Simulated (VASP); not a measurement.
# BaIrF6 (R-3) in VASP: single point with r2SCAN

Aim: the single point of BaIrF6 with r2SCAN.

Everything below comes from runs of VASP 6.6.1. Logs are shortened: lines on timing, memory, paths and dates and some standing lists are left out, and cuts for length are marked.

**1. The cell of the first run**

It takes space group R-3 (No. 148, trigonal). Conventional cell: a = 7.270 Å, b = 7.270 Å, c = 7.174 Å, α = 90.00°, β = 90.00°, γ = 120.00°. Within 3.6 Å of Ba (site symmetry -3) lie 12 F at 2.76 to 2.83 Å and 2 Ir at 3.59 Å. Ir (site symmetry -3) has 6 F at 1.94 Å within 2.6 Å. Within 3.0 Å of F (site symmetry 1) lie 1 Ir at 1.94 Å and 10 F at 2.64 to 2.97 Å and 2 Ba at 2.76 to 2.83 Å.

**2. Single point, r2SCAN**

The input, POSCAR:

```
BaIrF6
1.0
    4.8308713740      0.0029307901      0.0034239583
   -0.6427971853      4.7879158932      0.0034239583
   -0.6427971853     -0.7353123714      4.7311167857
Ba Ir F
1 1 6
Direct
    0.5000000000      0.5000000000      0.5000000000
    0.0000000000      0.0000000000      0.0000000000
    0.2261342525      0.3415046439      0.9344570127
    0.9344570127      0.2261342525      0.3415046439
    0.3415046439      0.9344570127      0.2261342525
    0.7738657475      0.6584953561      0.0655429873
    0.0655429873      0.7738657475      0.6584953561
    0.6584953561      0.0655429873      0.7738657475
```

The input, INCAR.step1:

```
SYSTEM = BaIrF6
PREC = Accurate ; ENCUT = 770
ISMEAR = -1 ; SIGMA = 0.1
LREAL = .False. ; LASPH = .True.
NELM = 120 ; NBANDS = 44
GGA = PE ; ALGO = Normal
EDIFF = 1E-5 ; LWAVE = .True.
LCHARG = .False. ; GGA_COMPAT = .False.
```

The input, INCAR.step2:

```
SYSTEM = BaIrF6
PREC = Accurate ; ENCUT = 770
EDIFF = 1E-6 ; ISMEAR = -1
SIGMA = 0.1 ; LREAL = .False.
LASPH = .True. ; NELM = 120
ALGO = Normal ; ISIF = 2
LWAVE = .False. ; LCHARG = .True.
METAGGA = R2SCAN ; LMIXTAU = .True.
LELF = .True. ; LVHAR = .True.
NBANDS = 44 ; ISTART = 1
GGA_COMPAT = .False.
```

The input, KPOINTS:

```
regular mesh
0
Gamma
  5 5 5
  0 0 0
```

Potentials or basis: VASP PAW PBE potentials, release 64 (Ba_sv, Ir_sv_GW, F).

Launch:

```console
$ cat potpaw_PBE.64/Ba_sv/POTCAR potpaw_PBE.64/Ir_sv_GW/POTCAR potpaw_PBE.64/F/POTCAR > POTCAR
$ cp INCAR.step1 INCAR
$ mpirun -np 1 vasp_std > vasp.out
$ cp INCAR.step2 INCAR
$ mpirun -np 1 vasp_std > vasp.out
```

OUTCAR:

```text
SYSTEM = BaIrF6
   PREC = Accurate
   ENCUT = 770
   EDIFF = 1E-6
   ISMEAR = -1
   LREAL = .False.
   LASPH = .True.
   NELM = 120
   ISIF = 2
   METAGGA = R2SCAN
   ISTART = 1

 ion  position               nearest neighbor table
   1  0.500  0.500  0.500-   3 2.76   6 2.76   5 2.76   8 2.76   7 2.76   4 2.76   6 2.83   3 2.83
                             7 2.83   4 2.83   5 2.83   8 2.83   2 3.59   2 3.59
   2  0.000  0.000  0.000-   3 1.94   6 1.94   4 1.94   7 1.94   5 1.94   8 1.94   1 3.59   1 3.59

   3  0.226  0.342  0.934-   2 1.94   1 2.76   1 2.83
   4  0.934  0.226  0.342-   2 1.94   1 2.76   1 2.83
   5  0.342  0.934  0.226-   2 1.94   1 2.76   1 2.83
   6  0.774  0.658  0.066-   2 1.94   1 2.76   1 2.83
   7  0.066  0.774  0.658-   2 1.94   1 2.76   1 2.83
   8  0.658  0.066  0.774-   2 1.94   1 2.76   1 2.83

  LATTYP: Found a trigonal (rhomboedric) cell.
 ALAT       =     4.8308734764
 COS(alpha) =    -0.1324583956

  Lattice vectors:

 A1 = (   4.8308713740,   0.0029307901,   0.0034239583)
 A2 = (  -0.6427971853,   4.7879158932,   0.0034239583)
 A3 = (  -0.6427971853,  -0.7353123714,   4.7311167857)

Analysis of symmetry for initial positions (statically):
=====================================================================
 Subroutine PRICEL returns:
 Original cell was already a primitive cell.

 Routine SETGRP: Setting up the symmetry group for a
 trigonal (rhombohedral) supercell.

 Subroutine GETGRP returns: Found  6 space group operations
 (whereof  6 operations were pure point group operations)
 out of a pool of 12 trial point group operations.

The static configuration has the point symmetry S_6 .

Analysis of symmetry for dynamics (positions and initial velocities):
=====================================================================
 Subroutine PRICEL returns:
 Original cell was already a primitive cell.

 Routine SETGRP: Setting up the symmetry group for a
 trigonal (rhombohedral) supercell.

 Subroutine GETGRP returns: Found  6 space group operations
 (whereof  6 operations were pure point group operations)
 out of a pool of 12 trial point group operations.

The dynamic configuration has the point symmetry S_6 .

 Subroutine INISYM returns: Found  6 space group operations
 (whereof  6 operations are pure point group operations),
 and found     1 'primitive' translations

----------------------------------------------------------------------------------------

                                     Primitive cell

  volume of cell :     109.4630

  direct lattice vectors                    reciprocal lattice vectors
     4.830871374  0.002930790  0.003423958     0.206962162  0.027762318  0.032433922
    -0.642797185  4.787915893  0.003423958    -0.000149672  0.208815852  0.032433922
    -0.642797185 -0.735312371  4.731116786    -0.000149672 -0.000171214  0.211319640

  length of vectors
     4.830873476  4.830873476  4.830873476     0.211319762  0.211319762  0.211319762

  position of ions in fractional coordinates (direct lattice)
     0.500000000  0.500000000  0.500000000
     0.000000000  0.000000000  0.000000000
     0.226134253  0.341504644  0.934457013
     0.934457013  0.226134253  0.341504644
     0.341504644  0.934457013  0.226134253
     0.773865747  0.658495356  0.065542987
     0.065542987  0.773865747  0.658495356
     0.658495356  0.065542987  0.773865747

  ion indices of the primitive-cell ions
   primitive index   ion index
                 1           1
                 2           2
                 3           3
                 4           4
                 5           5
                 6           6
                 7           7
                 8           8

----------------------------------------------------------------------------------------

 KPOINTS: regular mesh

Automatic generation of k-mesh.
 Grid dimensions read from file:
 generate k-points for:    5    5    5

 Generating k-lattice:

  Cartesian coordinates                     Fractional coordinates (reciprocal lattice)
     0.041392432  0.005552464  0.006486784     0.200000000  0.000000000 -0.000000000
    -0.000029934  0.041763170  0.006486784     0.000000000  0.200000000  0.000000000
    -0.000029934 -0.000034243  0.042263928     0.000000000  0.000000000  0.200000000

  Length of vectors
     0.042263952  0.042263952  0.042263952

  Shift w.r.t. Gamma in fractional coordinates (k-lattice)
     0.000000000  0.000000000  0.000000000

 Subroutine IBZKPT returns following result:
 ===========================================

 Found     23 irreducible k-points:

 Following reciprocal coordinates:
            Coordinates               Weight
  0.000000  0.000000  0.000000      1.000000
  0.200000  0.000000  0.000000      6.000000
  0.400000 -0.000000 -0.000000      6.000000
  0.200000  0.200000  0.000000      6.000000
  0.400000  0.200000  0.000000      6.000000
 -0.400000  0.000000 -0.200000      6.000000
[... 15 lines left out ...]
  0.400000  0.400000  0.400000      2.000000
 -0.400000  0.400000  0.400000      6.000000
   k-points           NKPTS =     23   k-points in BZ     NKDIM =     23   number of bands    NBANDS=     44
   number of dos      NEDOS =    301   number of ions     NIONS =      8
   total plane-waves  NPLWV = 110592
   dimension x,y,z NGX =    48 NGY =   48 NGZ =   48
   dimension x,y,z NGXF=    96 NGYF=   96 NGZF=   96
   ions per type =               1   1   6
   NGX,Y,Z   is equivalent  to a cutoff of  16.52, 16.52, 16.52 a.u.
   NGXF,Y,Z  is equivalent  to a cutoff of  33.04, 33.04, 33.04 a.u.
 SYSTEM =  BaIrF6
   PREC   = accura    normal or accurate (medium, high low for compatibility)
   ISTART =      1    job   : 0-new  1-cont  2-samecut
   ICHARG =      0    charge: 1-file 2-atom 10-const
   ISPIN  =      1    spin polarized calculation?
   LNONCOLLINEAR =      F non collinear calculations
   LSORBIT =      F    spin-orbit coupling
   LASPH  =      T    aspherical Exc in radial PAW
   ENCUT  =  770.0 eV  56.59 Ry    7.52 a.u.  10.93 10.93 10.93*2*pi/ulx,y,z
   NELM   =    120;   NELMIN=  2; NELMDL=  0     # of ELM steps
   EDIFF  = 0.1E-05   stopping-criterion for ELM
   LREAL  =      F    real-space projection
   EDIFFG = 0.1E-04   stopping-criterion for IOM
   NSW    =      0    number of steps for IOM
   IBRION =     -1    ionic relax: 0-MD 1-quasi-New 2-CG
   NFREE  =      0    steps in history (QN), initial steepest desc. (CG)
   ISIF   =      2    stress and relaxation
   ISYM   =      2    0-nonsym 1-usesym 2-fastsym
   POTIM  = 0.5000    time-step for ionic-motion
   TEBEG  =    0.0;   TEEND  =   0.0 temperature during run
   PSTRESS=    0.0 pullay stress
   NELECT =      69.0000    total number of electrons
   NUPDOWN=      -1.0000    fix difference up-down
   EMIN   =  10.00;   EMAX   =-10.00  energy-range for DOS
   EFERMI =   0.00;   METHOD = LEGACY
   ISMEAR =    -1;   SIGMA  =   0.10  broadening in eV -4-tet -1-fermi 0-gaus
   EFERMI_NEDOS =   21; number of points for ismear=-14 and -15
   IALGO  =     38    algorithm
   IMIX   =      4    mixing-type and parameters
     AMIX     =   0.40;   BMIX     =  1.00
     AMIX_MAG =   1.60;   BMIX_MAG =  1.00
  volume/ion in A,a.u.               =      13.68        92.34
  Fermi-wavevector in a.u.,A,eV,Ry     =   1.403682  2.652574 26.807870  1.970323
  Thomas-Fermi vector in A             =   2.526319
   LORBIT       =      0    0 simple, 1 ext, 2 COOP (PROOUT), +10 PAW based schemes
   METAGGA = R2SCAN    functional components
   LHFCALC =     F    Hartree Fock is set to
   AEXX    =    0.0000 exact exchange contribution
   IVDW    =     0    specifies the selected vdW correction
   LEPSILON=     F    determine dielectric tensor
   LRPA    =     F    only Hartree local field effects (RPA)
 non-spin polarized calculation
  energy-cutoff  :      770.00
  volume of cell :      109.46
 maximum number of plane-waves:      5347
 NGX is ok and might be reduce to    48
   NGX = 21   NGY = 21   NGZ = 21

 number of electron      68.9999997 magnetization

 Free energy of the ion-electron system (eV)
  ---------------------------------------------------
  ext. energy  EPLUGINS =         0.00000000
  ---------------------------------------------------
  free energy    TOTEN  =      -119.49477570 eV

  energy without entropy =     -119.23678025  energy(sigma->0) =     -119.36577797

 E-fermi :   1.4260     XC(G=0): -10.7353

 val. band max:        1.3539787741   @ k =   0.4000   0.2000   0.0000
 cond. band min:       4.9259099841   @ k =   0.0000   0.0000   0.0000
 fundamental gap:      3.5719312101
 Fermi energy:         1.4259544827

 k-point     1 :       0.0000    0.0000    0.0000
  band No.  band energies     occupation
      1     -93.5985      2.00000
      2     -49.8850      2.00000
      3     -49.7314      2.00000
      4     -49.7313      2.00000
      5     -24.9355      2.00000
      6     -23.1088      2.00000
[... 36 lines left out ...]
     43      10.6859      0.00000
     44      13.5839      0.00000

 k-point     2 :       0.2000    0.0000    0.0000
  band No.  band energies     occupation
      1     -93.5985      2.00000
      2     -49.8850      2.00000
      3     -49.7314      2.00000
      4     -49.7313      2.00000
      5     -24.8968      2.00000
      6     -23.1569      2.00000
[... 36 lines left out ...]
     43      10.5479      0.00000
     44      13.0500      0.00000

 k-point     3 :       0.4000   -0.0000   -0.0000
  band No.  band energies     occupation
      1     -93.5985      2.00000
      2     -49.8851      2.00000
      3     -49.7315      2.00000
      4     -49.7313      2.00000
      5     -24.8287      2.00000
      6     -23.2513      2.00000
[... 929 lines left out ...]
     43      11.7541      0.00000
     44      13.4000      0.00000

 k-point    23 :      -0.4000    0.4000    0.4000
  band No.  band energies     occupation
      1     -93.5985      2.00000
      2     -49.8852      2.00000
      3     -49.7316      2.00000
      4     -49.7315      2.00000
      5     -24.7105      2.00000
      6     -23.0586      2.00000
[... 36 lines left out ...]
     43      11.5543      0.00000
     44      12.9204      0.00000

------------------------ aborting loop because EDIFF is reached ----------------------------------------

  FORCE on cell =-STRESS in cart. coord.  units (eV):
  Direction    XX          YY          ZZ          XY          YZ          ZX
  --------------------------------------------------------------------------------------
  -------------------------------------------------------------------------------------
  Total        1.7375001      1.7494809      1.7680186      0.0443164      0.0592834      0.0518045
  in kB       25.4312631     25.6066223     25.8779532      0.6486452      0.8677130      0.7582467
  external PRESSURE =      25.6386129 kB  Pullay stress =       0.0000000 kB

 VOLUME and BASIS-vectors are now :
 -----------------------------------------------------------------------------
  energy-cutoff  :      770.00
  volume of cell :      109.46
      direct lattice vectors                 reciprocal lattice vectors
     4.830871374  0.002930790  0.003423958     0.206962162  0.027762318  0.032433922
    -0.642797185  4.787915893  0.003423958    -0.000149672  0.208815852  0.032433922
    -0.642797185 -0.735312371  4.731116786    -0.000149672 -0.000171214  0.211319640

 POSITION                                       TOTAL-FORCE (eV/Angst)
 -----------------------------------------------------------------------------------
      1.77264      2.02777      2.36898         0.000000      0.000000      0.000000
      0.00000      0.00000      0.00000         0.000000      0.000000      0.000000
      0.27224      0.94864      4.42297         0.001688      0.031080     -0.009940
      4.14936      0.83434      1.61967        -0.014710     -0.000281      0.029175
      0.90374      4.30882      1.07424         0.030576     -0.010720      0.004224
      3.27304      3.10689      0.31500        -0.001688     -0.031080      0.009940
     -0.60409      3.22120      3.11829         0.014710      0.000281     -0.029175
      2.64154     -0.25329      3.66373        -0.030576      0.010720     -0.004224
 -----------------------------------------------------------------------------------
    total drift:                               -0.000000      0.000000     -0.000000

  FREE ENERGIE OF THE ION-ELECTRON SYSTEM (eV)
  ---------------------------------------------------
  free  energy   TOTEN  =      -119.4947756963 eV

  energy  without entropy=     -119.2367802516  energy(sigma->0) =     -119.36577797
```

Wall time 14 min (1 thread of AMD EPYC 7R43 (Zen 3), shared host); peak memory 0.45 GiB.

What came out:

| Property | Result |
| --- | --- |
| Free energy | -119.4948 eV |
| Pressure | 2.6 GPa |
| Largest force | 0.033 eV/Å |
| Band gap on the k mesh | zero (an odd number of electrons rules out a gap without spin polarisation) |

Forces on the atoms (eV/Å):
```
Ba   0.000  0.000  0.000
Ir   0.000  0.000  0.000
F    0.002  0.031 -0.010
F   -0.015  0.000  0.029
F    0.031 -0.011  0.004
F   -0.002 -0.031  0.010
F    0.015  0.000 -0.029
F   -0.031  0.011 -0.004
```

Caveat: the PAW data sets were made with another functional, which shifts forces and pressure a little; spin-orbit coupling is left out, which moves the levels of the heavy elements; an odd number of electrons without spin polarisation forces a metal; a magnetic or distorted state may lie lower.

The gap in the log of VASP goes by the Fermi energy; the results here count the filled bands.